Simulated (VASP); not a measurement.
# TaRu (Pm-3m) in VASP: single point with PBEsol

Aim: the single point of TaRu with PBEsol.

Everything below comes from runs of VASP 6.6.1. Logs are shortened: lines on timing, memory, paths and dates and some standing lists are left out, and cuts for length are marked.

### Step 1. The crystal as given

Symmetry: Pm-3m, No. 221, cubic system. Conventional cell: a = 3.187 Å, b = 3.187 Å, c = 3.187 Å, α = 90.00°, β = 90.00°, γ = 90.00°. Around Ta (site symmetry m-3m) lie 8 Ru at 2.76 Å. Ru (site symmetry m-3m) is surrounded by 8 Ta at 2.76 Å.

### Step 2. Single point, PBEsol, collinear spin, zero start

INCAR reads:

```
  PREC = Accurate
  ENCUT = 520
  EDIFF = 1E-6
  ISMEAR = -1
  SIGMA = 0.15
  LREAL = F
  LASPH = T
  NELM = 150
  ALGO = Normal
  ISIF = 2
  LWAVE = F
  LCHARG = F
  ISPIN = 2
  MAGMOM = 0 0
  LORBIT = 11
  LMAXMIX = 4
  GGA = PS
  NBANDS = 24
```

KPOINTS reads:

```
Automatic mesh
0
Gamma
  6 6 6
```

POSCAR reads:

```
TaRu
1.0
    3.1870000000      0.0000000000      0.0000000000
    0.0000000000      3.1870000000      0.0000000000
    0.0000000000      0.0000000000      3.1870000000
Ta Ru
1 1
Direct
    0.5000000000      0.5000000000      0.5000000000
    0.0000000000      0.0000000000      0.0000000000
```

Potentials or basis: VASP PAW PBE potentials, release 64 (Ta_pv, Ru_pv).

The run is started by

```sh
$ cat potpaw_PBE.64/Ta_pv/POTCAR potpaw_PBE.64/Ru_pv/POTCAR > POTCAR
$ mpirun -np 1 vasp_std > vasp.out
```

OUTCAR:

```text
PREC = Accurate
   ENCUT = 520
   EDIFF = 1E-6
   ISMEAR = -1
   LREAL = F
   LASPH = T
   NELM = 150
   ISIF = 2
   ISPIN = 2
   LORBIT = 11
   GGA = PS

 ion  position               nearest neighbor table
   1  0.500  0.500  0.500-   2 2.76   2 2.76   2 2.76   2 2.76   2 2.76   2 2.76   2 2.76   2 2.76

   2  0.000  0.000  0.000-   1 2.76   1 2.76   1 2.76   1 2.76   1 2.76   1 2.76   1 2.76   1 2.76

  LATTYP: Found a simple cubic cell.
 ALAT       =     3.1870000000

  Lattice vectors:

 A1 = (   3.1870000000,   0.0000000000,   0.0000000000)
 A2 = (   0.0000000000,   3.1870000000,   0.0000000000)
 A3 = (   0.0000000000,   0.0000000000,   3.1870000000)

Analysis of symmetry for initial positions (statically):
=====================================================================
 Subroutine PRICEL returns:
 Original cell was already a primitive cell.

 Routine SETGRP: Setting up the symmetry group for a
 simple cubic supercell.

 Subroutine GETGRP returns: Found 48 space group operations
 (whereof 48 operations were pure point group operations)
 out of a pool of 48 trial point group operations.

The static configuration has the point symmetry O_h .

Analysis of symmetry for dynamics (positions and initial velocities):
=====================================================================
 Subroutine PRICEL returns:
 Original cell was already a primitive cell.

 Routine SETGRP: Setting up the symmetry group for a
 simple cubic supercell.

 Subroutine GETGRP returns: Found 48 space group operations
 (whereof 48 operations were pure point group operations)
 out of a pool of 48 trial point group operations.

The dynamic configuration has the point symmetry O_h .

Analysis of structural, dynamic, and magnetic symmetry:
=====================================================================
 Subroutine PRICEL returns:
 Original cell was already a primitive cell.

 Routine SETGRP: Setting up the symmetry group for a
 simple cubic supercell.

 Subroutine GETGRP returns: Found 48 space group operations
 (whereof 48 operations were pure point group operations)
 out of a pool of 48 trial point group operations.

The overall configuration has the point symmetry O_h .

 Subroutine INISYM returns: Found 48 space group operations
 (whereof 48 operations are pure point group operations),
 and found     1 'primitive' translations

[... 111 lines left out ...]
  Fermi-wavevector in a.u.,A,eV,Ry     =   1.502010  2.838387 30.695199  2.256033
  Thomas-Fermi vector in A             =   2.613306
   LORBIT       =     11    0 simple, 1 ext, 2 COOP (PROOUT), +10 PAW based schemes
   GGA     = PS    functional components
   LHFCALC =     F    Hartree Fock is set to
   AEXX    =    0.0000 exact exchange contribution
   IVDW    =     0    specifies the selected vdW correction
   LEPSILON=     F    determine dielectric tensor
   LRPA    =     F    only Hartree local field effects (RPA)
 spin polarized calculation
  energy-cutoff  :      520.00
  volume of cell :       32.37
 maximum number of plane-waves:       912
 NGX is ok and might be reduce to    24
   NGX = 11   NGY = 11   NGZ = 11

 number of electron      24.9999994 magnetization       0.0000029

 number of electron      24.9999993 magnetization      -0.0000166

 Free energy of the ion-electron system (eV)
  ---------------------------------------------------
  ext. energy  EPLUGINS =         0.00000000
  ---------------------------------------------------
  free energy    TOTEN  =       -23.28474714 eV

  energy without entropy =      -23.10546935  energy(sigma->0) =      -23.19510824

 E-fermi :   9.0381     XC(G=0): -13.2663

 val. band max:        9.0023048156   @ k =   0.5000   0.1667   0.0000
 cond. band min:       9.0476649419   @ k =   0.5000   0.3333   0.0000
 fundamental gap:      0.0453601262
 Fermi energy:         9.0381308106

 spin component 1

 k-point     1 :       0.0000    0.0000    0.0000
  band No.  band energies     occupation
      1     -33.9797      1.00000
      2     -33.9797      1.00000
      3     -33.9797      1.00000
      4     -25.8609      1.00000
      5     -25.8609      1.00000
      6     -25.8609      1.00000
[... 529 lines left out ...]
     23      21.6654      0.00000
     24      21.6654      0.00000
 Fermi energy:         9.0381308106

 spin component 2

 k-point     1 :       0.0000    0.0000    0.0000
  band No.  band energies     occupation
      1     -33.9797      1.00000
      2     -33.9797      1.00000
      3     -33.9797      1.00000
      4     -25.8609      1.00000
      5     -25.8609      1.00000
      6     -25.8609      1.00000
[... 529 lines left out ...]
     23      21.6654      0.00000
     24      21.6654      0.00000

------------------------ aborting loop because EDIFF is reached ----------------------------------------

  FORCE on cell =-STRESS in cart. coord.  units (eV):
  Direction    XX          YY          ZZ          XY          YZ          ZX
  --------------------------------------------------------------------------------------
  -------------------------------------------------------------------------------------
  Total       -2.0938272     -2.0938272     -2.0938272      0.0000000      0.0000000      0.0000000
  in kB     -103.6347060   -103.6347060   -103.6347060      0.0000000      0.0000000      0.0000000
  external PRESSURE =    -103.6347060 kB  Pullay stress =       0.0000000 kB

 VOLUME and BASIS-vectors are now :
 -----------------------------------------------------------------------------
  energy-cutoff  :      520.00
  volume of cell :       32.37
      direct lattice vectors                 reciprocal lattice vectors
     3.187000000  0.000000000  0.000000000     0.313774710  0.000000000  0.000000000
     0.000000000  3.187000000  0.000000000     0.000000000  0.313774710  0.000000000
     0.000000000  0.000000000  3.187000000     0.000000000  0.000000000  0.313774710

 POSITION                                       TOTAL-FORCE (eV/Angst)
 -----------------------------------------------------------------------------------
      1.59350      1.59350      1.59350         0.000000      0.000000      0.000000
      0.00000      0.00000      0.00000         0.000000      0.000000      0.000000
 -----------------------------------------------------------------------------------
    total drift:                                0.000000      0.000000     -0.000000

  FREE ENERGIE OF THE ION-ELECTRON SYSTEM (eV)
  ---------------------------------------------------
  free  energy   TOTEN  =       -23.2847471354 eV

  energy  without entropy=      -23.1054693472  energy(sigma->0) =      -23.19510824

 total charge

# of ion       s       p       d       tot
------------------------------------------
    1        0.372   6.205   2.212   8.789
    2        0.385   6.264   6.039  12.688
--------------------------------------------------
tot          0.757  12.469   8.251  21.476

 magnetization (x)

# of ion       s       p       d       tot
------------------------------------------
    1       -0.000  -0.000  -0.000  -0.000
    2       -0.000  -0.000  -0.000  -0.000
--------------------------------------------------
tot         -0.000  -0.000  -0.000  -0.000
```

Wall time 11 s (1 thread of Intel Xeon 6975P-C (Granite Rapids), shared host); peak memory 0.16 GiB.

What came out:

```
Free energy                                           : -23.2847 eV
Pressure                                              : -10.4 GPa
Band gap on the k mesh                                : none (metal or under the smearing width)
Net moment                                            : 0.00 μB per cell
Valence electrons inside the program's atomic spheres : Ta 8.79; Ru 12.69
```

Caveat: the PAW data sets were made with another functional, which shifts forces and pressure a little.
